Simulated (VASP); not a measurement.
# SrCuO3 (Pm-3m) in VASP: relaxation of cell and atoms with r2SCAN

Aim: the relaxation of cell and atoms of SrCuO3 with r2SCAN.

Everything below comes from runs of VASP 6.6.1. Logs are shortened: lines on timing, memory, paths and dates and some standing lists are left out, and cuts for length are marked.

## 1. The cell of the first run

Symmetry: Pm-3m, No. 221, cubic system. The conventional cell has a = 3.838 Å, b = 3.838 Å, c = 3.838 Å, α = 90.00°, β = 90.00°, γ = 90.00°. Within 3.6 Å of Sr (site symmetry m-3m) lie 12 O at 2.71 Å and 8 Cu at 3.32 Å. Within 2.5 Å of Cu (site symmetry m-3m) lie 6 O at 1.92 Å. O (site symmetry 4/mmm) has 2 Cu at 1.92 Å within 2.5 Å.

## 2. Relaxation of cell and atoms, r2SCAN

File POSCAR:

```
SrCuO3
1.0
    3.8384010033      0.0000000000      0.0000000000
    0.0000000000      3.8384010033      0.0000000000
    0.0000000000      0.0000000000      3.8384010033
Sr Cu O
1 1 3
Direct
    0.5000000000      0.5000000000      0.5000000000
    0.0000000000      0.0000000000      0.0000000000
    0.5000000000      0.0000000000      0.0000000000
    0.0000000000      0.5000000000      0.0000000000
    0.0000000000      0.0000000000      0.5000000000
```

File INCAR.step1:

```
  ALGO = Normal
  EDIFF = 1E-4
  ENCUT = 600
  GGA = PE
  ISMEAR = 0
  LASPH = T
  LCHARG = F
  LREAL = F
  LWAVE = T
  NELM = 60
  PREC = Accurate
  SIGMA = 0.1
```

File INCAR.step2:

```
  ALGO = Normal
  EDIFF = 1E-6
  EDIFFG = -0.005
  ENCUT = 600
  IBRION = 2
  ISIF = 3
  ISMEAR = 0
  ISTART = 1
  LASPH = T
  LCHARG = F
  LMIXTAU = T
  LREAL = F
  LWAVE = F
  METAGGA = R2SCAN
  NELM = 60
  NSW = 100
  PREC = Accurate
  SIGMA = 0.1
```

File KPOINTS:

```
k-points
0
Gamma
  10 10 10
```

Potentials or basis: VASP PAW PBE potentials, release 64 (Sr_sv, Cu, O).

Launch:

```bash
> cat potpaw_PBE.64/Sr_sv/POTCAR potpaw_PBE.64/Cu/POTCAR potpaw_PBE.64/O/POTCAR > POTCAR
> cp INCAR.step1 INCAR
> mpirun -np 1 vasp_std > vasp.out
> cp INCAR.step2 INCAR
> mpirun -np 1 vasp_std > vasp.out
```

OUTCAR:

```text
EDIFF = 1E-6
   EDIFFG = -0.005
   ENCUT = 600
   IBRION = 2
   ISIF = 3
   ISMEAR = 0
   ISTART = 1
   LASPH = T
   LREAL = F
   METAGGA = R2SCAN
   NELM = 60
   NSW = 100
   PREC = Accurate

 ion  position               nearest neighbor table
   1  0.500  0.500  0.500-   3 2.71   4 2.71   5 2.71   3 2.71   4 2.71   3 2.71   5 2.71   3 2.71
                             4 2.71   5 2.71   4 2.71   5 2.71   2 3.32   2 3.32   2 3.32   2 3.32
   2  0.000  0.000  0.000-   3 1.92   4 1.92   5 1.92   5 1.92   4 1.92   3 1.92   1 3.32   1 3.32
                             1 3.32   1 3.32   1 3.32   1 3.32   1 3.32   1 3.32
   3  0.500  0.000  0.000-   2 1.92   2 1.92   1 2.71   1 2.71   1 2.71   1 2.71
   4  0.000  0.500  0.000-   2 1.92   2 1.92   1 2.71   1 2.71   1 2.71   1 2.71
   5  0.000  0.000  0.500-   2 1.92   2 1.92   1 2.71   1 2.71   1 2.71   1 2.71

  LATTYP: Found a simple cubic cell.
 ALAT       =     3.8384010033

  Lattice vectors:

 A1 = (   3.8384010033,   0.0000000000,   0.0000000000)
 A2 = (   0.0000000000,   3.8384010033,   0.0000000000)
 A3 = (   0.0000000000,   0.0000000000,   3.8384010033)

Analysis of symmetry for initial positions (statically):
=====================================================================
 Subroutine PRICEL returns:
 Original cell was already a primitive cell.

 Routine SETGRP: Setting up the symmetry group for a
 simple cubic supercell.

 Subroutine GETGRP returns: Found 48 space group operations
 (whereof 48 operations were pure point group operations)
 out of a pool of 48 trial point group operations.

The static configuration has the point symmetry O_h .

Analysis of symmetry for dynamics (positions and initial velocities):
=====================================================================
 Subroutine PRICEL returns:
 Original cell was already a primitive cell.

 Routine SETGRP: Setting up the symmetry group for a
 simple cubic supercell.

 Subroutine GETGRP returns: Found 48 space group operations
 (whereof 48 operations were pure point group operations)
 out of a pool of 48 trial point group operations.

The dynamic configuration has the point symmetry O_h .

 Subroutine INISYM returns: Found 48 space group operations
 (whereof 48 operations are pure point group operations),
 and found     1 'primitive' translations

----------------------------------------------------------------------------------------

                                     Primitive cell

  volume of cell :      56.5524

  direct lattice vectors                    reciprocal lattice vectors
     3.838401003  0.000000000  0.000000000     0.260525151  0.000000000  0.000000000
     0.000000000  3.838401003  0.000000000     0.000000000  0.260525151  0.000000000
     0.000000000  0.000000000  3.838401003     0.000000000  0.000000000  0.260525151

  length of vectors
     3.838401003  3.838401003  3.838401003     0.260525151  0.260525151  0.260525151

  position of ions in fractional coordinates (direct lattice)
     0.500000000  0.500000000  0.500000000
     0.000000000  0.000000000  0.000000000
     0.500000000  0.000000000  0.000000000
     0.000000000  0.500000000  0.000000000
     0.000000000  0.000000000  0.500000000

  ion indices of the primitive-cell ions
   primitive index   ion index
                 1           1
                 2           2
                 3           3
                 4           4
                 5           5

----------------------------------------------------------------------------------------

 KPOINTS: k-points

Automatic generation of k-mesh.
 Grid dimensions read from file:
 generate k-points for:   10   10   10

 Generating k-lattice:

  Cartesian coordinates                     Fractional coordinates (reciprocal lattice)
     0.026052515  0.000000000  0.000000000     0.100000000  0.000000000  0.000000000
     0.000000000  0.026052515  0.000000000     0.000000000  0.100000000  0.000000000
     0.000000000  0.000000000  0.026052515     0.000000000  0.000000000  0.100000000

  Length of vectors
     0.026052515  0.026052515  0.026052515

  Shift w.r.t. Gamma in fractional coordinates (k-lattice)
     0.000000000  0.000000000  0.000000000

 Subroutine IBZKPT returns following result:
 ===========================================

 Found     56 irreducible k-points:

 Following reciprocal coordinates:
            Coordinates               Weight
  0.000000  0.000000  0.000000      1.000000
  0.100000  0.000000  0.000000      6.000000
  0.200000  0.000000  0.000000      6.000000
  0.300000  0.000000  0.000000      6.000000
  0.400000  0.000000  0.000000      6.000000
  0.500000  0.000000  0.000000      3.000000
[... 16 lines left out ...]
  0.200000  0.100000  0.100000     24.000000
  0.300000  0.100000  0.100000     24.000000
 [... further k-points ...]
   k-points           NKPTS =     56   k-points in BZ     NKDIM =     56   number of bands    NBANDS=     23
   number of dos      NEDOS =    301   number of ions     NIONS =      5
   total plane-waves  NPLWV =  32768
   dimension x,y,z NGX =    32 NGY =   32 NGZ =   32
   dimension x,y,z NGXF=    64 NGYF=   64 NGZF=   64
   ions per type =               1   1   3
   NGX,Y,Z   is equivalent  to a cutoff of  13.86, 13.86, 13.86 a.u.
   NGXF,Y,Z  is equivalent  to a cutoff of  27.72, 27.72, 27.72 a.u.
 SYSTEM =  unknown system
   PREC   = accura    normal or accurate (medium, high low for compatibility)
   ISTART =      1    job   : 0-new  1-cont  2-samecut
   ICHARG =      0    charge: 1-file 2-atom 10-const
   ISPIN  =      1    spin polarized calculation?
   LNONCOLLINEAR =      F non collinear calculations
   LSORBIT =      F    spin-orbit coupling
   LASPH  =      T    aspherical Exc in radial PAW
   ENCUT  =  600.0 eV  44.10 Ry    6.64 a.u.   7.67  7.67  7.67*2*pi/ulx,y,z
   NELM   =     60;   NELMIN=  2; NELMDL=  0     # of ELM steps
   EDIFF  = 0.1E-05   stopping-criterion for ELM
   LREAL  =      F    real-space projection
   EDIFFG = -.5E-02   stopping-criterion for IOM
   NSW    =    100    number of steps for IOM
   IBRION =      2    ionic relax: 0-MD 1-quasi-New 2-CG
   NFREE  =      1    steps in history (QN), initial steepest desc. (CG)
   ISIF   =      3    stress and relaxation
   ISYM   =      2    0-nonsym 1-usesym 2-fastsym
   POTIM  = 0.5000    time-step for ionic-motion
   TEBEG  =    0.0;   TEEND  =   0.0 temperature during run
   PSTRESS=    0.0 pullay stress
   NELECT =      39.0000    total number of electrons
   NUPDOWN=      -1.0000    fix difference up-down
   EMIN   =  10.00;   EMAX   =-10.00  energy-range for DOS
   EFERMI =   0.00;   METHOD = LEGACY
   ISMEAR =     0;   SIGMA  =   0.10  broadening in eV -4-tet -1-fermi 0-gaus
   EFERMI_NEDOS =   21; number of points for ismear=-14 and -15
   IALGO  =     38    algorithm
   IMIX   =      4    mixing-type and parameters
     AMIX     =   0.40;   BMIX     =  1.00
     AMIX_MAG =   1.60;   BMIX_MAG =  1.00
  volume/ion in A,a.u.               =      11.31        76.33
  Fermi-wavevector in a.u.,A,eV,Ry     =   1.446370  2.733243 28.463193  2.091986
  Thomas-Fermi vector in A             =   2.564446
   LORBIT       =      0    0 simple, 1 ext, 2 COOP (PROOUT), +10 PAW based schemes
   METAGGA = R2SCAN    functional components
   LHFCALC =     F    Hartree Fock is set to
   AEXX    =    0.0000 exact exchange contribution
   IVDW    =     0    specifies the selected vdW correction
   LEPSILON=     F    determine dielectric tensor
   LRPA    =     F    only Hartree local field effects (RPA)
 conjugate gradient relaxation of ions
 non-spin polarized calculation
 Gauss-broadening in eV      SIGMA  =   0.10
  energy-cutoff  :      600.00
  volume of cell :       56.55
 maximum number of plane-waves:      1924
 NGX is ok and might be reduce to    32
   NGX = 15   NGY = 15   NGZ = 15

--------------------------------------- Ionic step        1  -------------------------------------------

 number of electron      38.9999999 magnetization

 Free energy of the ion-electron system (eV)
  ---------------------------------------------------
  ext. energy  EPLUGINS =         0.00000000
  ---------------------------------------------------
  free energy    TOTEN  =       -51.51617203 eV

  energy without entropy =      -51.49956114  energy(sigma->0) =      -51.50786658

------------------------ aborting loop because EDIFF is reached ----------------------------------------

  FORCE on cell =-STRESS in cart. coord.  units (eV):
  Direction    XX          YY          ZZ          XY          YZ          ZX
  --------------------------------------------------------------------------------------
  -------------------------------------------------------------------------------------
  Total        0.0708636      0.0708636      0.0708636      0.0000000      0.0000000     -0.0000000
  in kB        2.0076272      2.0076272      2.0076272      0.0000000      0.0000000     -0.0000000
  external PRESSURE =       2.0076272 kB  Pullay stress =       0.0000000 kB
[... 63 lines left out ...]
  energy  without entropy=      -51.4995273714  energy(sigma->0) =      -51.50782394

--------------------------------------- Ionic step        3  -------------------------------------------

 number of electron      38.9999999 magnetization

 Free energy of the ion-electron system (eV)
  ---------------------------------------------------
  ext. energy  EPLUGINS =         0.00000000
  ---------------------------------------------------
  free energy    TOTEN  =       -51.51618089 eV

  energy without entropy =      -51.49956620  energy(sigma->0) =      -51.50787354

 E-fermi :   2.7638     XC(G=0): -12.0982

 val. band max:        2.7442753589   @ k =   0.4000   0.4000   0.2000
 cond. band min:       2.7766542020   @ k =   0.4000   0.4000   0.3000
 fundamental gap:      0.0323788432
 Fermi energy:         2.7638437684

 k-point     1 :       0.0000    0.0000    0.0000
  band No.  band energies     occupation
      1     -30.2932      2.00000
      2     -16.1067      2.00000
      3     -14.4649      2.00000
      4     -14.4649      2.00000
      5     -11.6838      2.00000
      6     -11.6838      2.00000
[... 613 lines left out ...]
     22      10.9261      0.00000
     23      11.1303      0.00000

 [... further k-points ...]
[... 5 lines left out ...]
  --------------------------------------------------------------------------------------
  -------------------------------------------------------------------------------------
  Total       -0.0114709     -0.0114709     -0.0114709     -0.0000000      0.0000000      0.0000000
  in kB       -0.3247680     -0.3247680     -0.3247680     -0.0000000      0.0000000      0.0000000
  external PRESSURE =      -0.3247680 kB  Pullay stress =       0.0000000 kB
[... 20 lines left out ...]
  FREE ENERGIE OF THE ION-ELECTRON SYSTEM (eV)
  ---------------------------------------------------
  free  energy   TOTEN  =       -51.5161808941 eV

  energy  without entropy=      -51.4995661958  energy(sigma->0) =      -51.50787354

 reached required accuracy - stopping structural energy minimisation
```

It took 16 min on 1 thread of Intel Xeon 8259CL, shared host; peak memory 0.27 GiB.

What came out:

| Item | Value |
| --- | --- |
| Free energy | -51.5162 eV |
| Relaxed volume | 11.32 Å³/atom |
| Relaxed cell | a = 3.839 Å, b = 3.839 Å, c = 3.839 Å, α = 90.00°, β = 90.00°, γ = 90.00° |
| Space group after relaxing (to 0.1 Å) | Pm-3m (No. 221) |
| Energy gained by relaxing | 0.0 meV/atom |
| Ionic steps | 3 |
| Pressure after relaxing | 0.0 GPa |
| Band gap on the k mesh | zero (an odd number of electrons rules out a gap without spin polarisation) |

Final structure:
```
CELL_PARAMETERS angstrom
3.83924 0.00000 0.00000
0.00000 3.83924 0.00000
0.00000 0.00000 3.83924
ATOMIC_POSITIONS crystal
Sr 0.50000 0.50000 0.50000
Cu 0.00000 0.00000 0.00000
O 0.50000 0.00000 0.00000
O 0.00000 0.50000 0.00000
O 0.00000 0.00000 0.50000
```

Caveat: the PAW data sets were made with another functional, which shifts forces and pressure a little; an odd number of electrons without spin polarisation forces a metal; a magnetic or distorted state may lie lower; semilocal functionals often make such compounds metallic where correlation or magnetic order opens a gap, which also shifts bond lengths. With open d or f shells a metallic result of r2SCAN can be an artefact of self-interaction; +U or a hybrid may open a gap.

The gap in the log of VASP goes by the Fermi energy; the results here count the filled bands.